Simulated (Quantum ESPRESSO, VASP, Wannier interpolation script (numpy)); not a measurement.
# Hexagonal rhenium: the Sommerfeld coefficient from the band density of states and the superconducting transition

Rhenium is a hexagonal close-packed metal (P6₃/mmc, two atoms in the cell) that superconducts at low temperature and is used in thin-film superconducting circuits. Whoever models such a circuit needs the electronic heat capacity, and a band calculation alone gives it without the drag of the lattice on the electrons. The transition temperature carries information on that same drag. Does the coupling constant λ drawn from it account for the measured Sommerfeld coefficient γ, once the band density of states is computed?

| quantity | symbol | value | unit | origin |
| --- | --- | --- | --- | --- |
| measured transition temperature: critical temperature of the element | T_c | 1.6980 | K | measured [1] |
| measured Debye temperature: Debye temperature | Θ_D | 415 | K | measured [2] |
| Coulomb pseudopotential | μ^* | 0.13 | – | chosen condition |
| band density of states at the Fermi level, both spins, per cell, from Wannier-interpolated spinor bands, thermally broadened | N | 1.352 | states/eV | computed [3] |
| formula units per cell | Z | 2 | – | from the cell |
| the same per formula unit from a second calculation (a gauge of its doubt), tetrahedra on a 16×16×9 mesh | N_2 | 0.6470 | states/eV | computed [4] |

[1] Measured: a printed reference work on superconductivity and thermal conduction in metals; critical temperature of the element.

[2] Measured: a printed reference work on electronic specific heat and Debye temperatures of elements; Debye temperature; heat capacity, compiled.

[3] Computed: Wannier interpolation script (numpy) 2, Wannier interpolation of PBE plane-wave DFT on spinors with spin-orbit coupling, PseudoDojo norm-conserving fully relativistic potentials; rigid bands, intrinsic parts.

[4] Computed: VASP 6.6.1, plane waves and PAW, Kohn-Sham DFT, PBEsol.

Constants: e = 1.6022×10⁻¹⁹ C; N_A = 6.0221×10²³ 1/mol; k_B = 1.3806×10⁻²³ J/K.

## A student's solution, containing a mistake

The transition temperature follows from

T_c = (Θ_D/1.45) exp[−1.04(1 + λ)/λ]

With L = ln(Θ_D/1.45T_c) this gives λ = 1.04/(L − 1.04). The numbers are

L = ln(415 K/(1.45 × 1.6980 K)) = 5.127

λ = 1.04/(5.127 − 1.04) = 0.254

The cell holds two atoms, so the density of states per atom is

N(E_F) = 1.352/2 = 0.6760 states/eV

One state per eV and atom contributes

c = (π²/3)k_B²N_A/e = (π²/3) × (1.3806×10⁻²³)² × 6.0221×10²³/(1.6022×10⁻¹⁹) × 10³ = 2.357 mJ/(mol K²)

The band value and the enhanced value are then

γ_band = 2.357 × 0.6760 = 1.593 mJ/(mol K²)

γ = 1.593 × (1 + 0.254) = 1.998 mJ/(mol K²)

The measured value is 2.26 mJ/(mol K²). The result is 12 % low, which is reasonable for so simple a theory.

## Tutor's comment: attraction must first outweigh repulsion

The first formula has lost the Coulomb pseudopotential μ*. The final number looks harmless, but the formula can be tested without any data. Its exponent is finite for every positive λ, so a metal with any electron-phonon coupling at all would superconduct. Copper and silver scatter electrons from phonons and show no such transition. An unused entry in the data, μ* = 0.13, was a second warning.

## Where the two laws come from

Heating a metal excites only electrons within about k_BT of the Fermi level. For independent electrons, and a density of states that is flat over this range, the Sommerfeld expansion gives C = γT with

γ_band = (π²/3)k_B²N(E_F)

An electron near the Fermi level also drags a lattice distortion along. The electron-phonon self-energy flattens the bands there by the factor 1 + λ, and the density of quasiparticle states rises by the same factor:

γ = γ_band(1 + λ)

For the transition, the linearised Eliashberg equations are simplified to two square wells: an attraction λ up to a phonon cut-off, and a repulsion μ* already scaled down from the electronic cut-off. The mass renormalisation 1 + λ divides the pairing, so the BCS exponent −1/N(0)V becomes −(1 + λ)/(λ − μ*). McMillan's fit to numerical solutions, made with the phonon spectrum of niobium, supplies the remaining constants:

T_c = (Θ_D/1.45) exp[−1.04(1 + λ)/(λ − μ*(1 + 0.62λ))]

Taking the logarithm and multiplying out leaves an equation linear in λ:

L[λ − μ*(1 + 0.62λ)] = 1.04(1 + λ)

λ = (1.04 + μ* L)/((1 − 0.62μ*)L − 1.04)

As T_c goes to zero, L grows without bound and λ tends to μ*/(1 − 0.62μ*), a threshold slightly above μ*. The student's version tends to zero.

## The coupling and the heat capacity reworked

The logarithm and the band value stand. In the constant c, k_B² carries J²/K², and dividing by e turns states per eV into states per joule, which leaves J/(mol K²); the factor 10³ makes it mJ. The coupling has to be redone:

μ* L = 0.13 × 5.127 = 0.6665

1.04 + 0.6665 = 1.707

(1 − 0.62 × 0.13) × 5.127 = 4.714

4.714 − 1.04 = 3.674

λ = 1.707/3.674 = 0.465

The enhanced coefficient follows:

γ = 1.593 × (1 + 0.465) = 2.334 mJ/(mol K²)

Dividing λ by the density of states per atom for one spin gives the strength of the attraction per state:

λ/N↑ = 0.465/(0.6760/2) = 1.38 eV

| step | symbol | value | unit |
| --- | --- | --- | --- |
| logarithm | L | 5.127 | – |
| coupling from T_c | λ | 0.465 | – |
| density of states per formula unit | N(E_F) | 0.6760 | states/eV |
| Sommerfeld coefficient for one state per eV and formula unit | c | 2.357 | mJ/(mol K²) per state/eV |
| band value | γ_band | 1.593 | mJ/(mol K²) |
| enhanced value | γ | 2.334 | mJ/(mol K²) |
| coupling per state, λ over the one-spin density of states per atom | λ/N_↑ | 1.38 | eV |

## Against the measured heat capacity

| quantity | model | reference value | unit | model less reference |
| --- | --- | --- | --- | --- |
| Sommerfeld coefficient per mole of formula units (electronic specific heat coefficient) | 2.334 | 2.26 (a) | mJ/(mol K²) | +0.074 (+3.3 %) |
| bare band value | 1.593 | 2.26 (a) | mJ/(mol K²) | −0.667 (−30 %) |

(a) Measured: a printed reference work on electronic specific heat and Debye temperatures of elements; electronic specific heat coefficient; heat capacity, compiled.

The reference is a compiled value from heat-capacity measurements. The bare band value misses almost a third of it; with the enhancement, the estimate lies 3.3 % above it. Two inputs are uncertain enough to matter.

The first is the computed density of states, to which γ is proportional. A second calculation gives 0.6470 states/eV per atom, about 4 % lower, which would carry the estimate to about 1 % below the measurement. But the two differ in more than functional and method: the second leaves out spin-orbit coupling, which is strong in so heavy an element, and uses a slightly smaller cell. The value used here is also broadened at room temperature, whereas the measured γ belongs to low temperature. Since the density of states climbs steeply just below the Fermi level and changes little just above it, the broadening probably lifts N somewhat. The 4 % is therefore no clean measure of the error in N.

The second is μ*, which is chosen by convention. Differentiating the expression for λ gives

dλ/dμ* = L(1 + 0.62λ)/((1 − 0.62μ*)L − 1.04) ≈ 1.8

Lowering μ* by 0.03, within the usual range of choice, takes about 0.05 off λ and nearly 4 % off γ. This shift alone covers the miss, so the estimate and the measurement agree within the freedom in choosing μ*.

The measured temperatures matter far less. A change of 10 % in T_c or Θ_D moves λ by less than 0.01. This is useful for rhenium, whose T_c rises with cold work, and it allows T_c and γ to come from different samples. It also means that Θ_D, itself taken from heat capacity, does not smuggle the answer in.

The answer to the opening question is therefore yes, within that freedom: the coupling inferred from superconductivity accounts for the enhancement of the heat capacity. The student's λ would need a density of states 13 % higher to reach the measured γ, and neither calculation gives one.

## Where the formula holds

**Temperature.** The law C = γT with the full factor 1 + λ belongs to the normal state far below the Debye temperature. Below T_c it can be observed only if a magnetic field suppresses superconductivity; otherwise the gap makes the electronic heat capacity fall exponentially towards zero temperature. As the temperature approaches that of the phonons, the enhancement fades and the band value takes over.

**Coupling.** McMillan's formula needs λ above its threshold, here roughly 0.14, and serves up to λ of about 1.5. Below the threshold this mechanism gives no transition. For stronger coupling the full Eliashberg equations are needed. They are also needed where soft or optical modes carry much of the coupling, because Θ_D describes long acoustic waves. If the phonons that matter lie well below the scale McMillan assumed, the inversion gives too small a λ.

**Composition.** Alloying is covered as long as the density of states is nearly flat over the phonon energies and the metal is far from magnetism. Rhenium itself meets the first condition only roughly, because its density of states climbs just below the Fermi level. Near magnetism, spin fluctuations raise γ while they weaken the pairing, and one λ can no longer serve both laws.

**Size.** In grains so small that the spacing of the electron levels reaches k_BT, the linear heat capacity gives way to that of discrete levels.

Wall times in the study that this comes from, which may hold more runs than are used here (Re, 2 atoms), on shared hosts:

| program | run | level | k-mesh | cutoff | hardware | runs | wall time |
| --- | --- | --- | --- | --- | --- | --- | --- |
| Quantum ESPRESSO's pw.x | SCF | PBE, spin-orbit | 9×9×5 | 829.9 eV | 4 MPI ranks of Intel Xeon Platinum 8488C (Sapphire Rapids) | 1 | 29 s |
| Quantum ESPRESSO's pw.x | states at fixed density | PBE, spin-orbit | 6×6×3 | 829.9 eV | 4 MPI ranks of Intel Xeon Platinum 8488C (Sapphire Rapids) | 1 | 1.8 min |
| Wannier interpolation script | sums over meshes up to 108×108×54 | PBE, spin-orbit | 6×6×3 | 829.9 eV | 4 threads of Intel Xeon Platinum 8488C (Sapphire Rapids) | 1 | not given |
| VASP | cell relaxation | PBEsol | 11×11×6 | 400 eV | 2 MPI ranks of Intel Xeon 6975P-C (Granite Rapids) | 2 | not given |
| VASP | SCF and DOS | PBEsol | 16×16×9 | 400 eV | 2 MPI ranks of Intel Xeon 6975P-C (Granite Rapids) | 1 | not given |

Each time is that of one step. Some steps read the files of earlier runs, which need not all be listed here.

[Starting structures of one or more of these runs were taken from the Crystallography Open Database.]

[This study's Quantum ESPRESSO runs used version 7.5.]
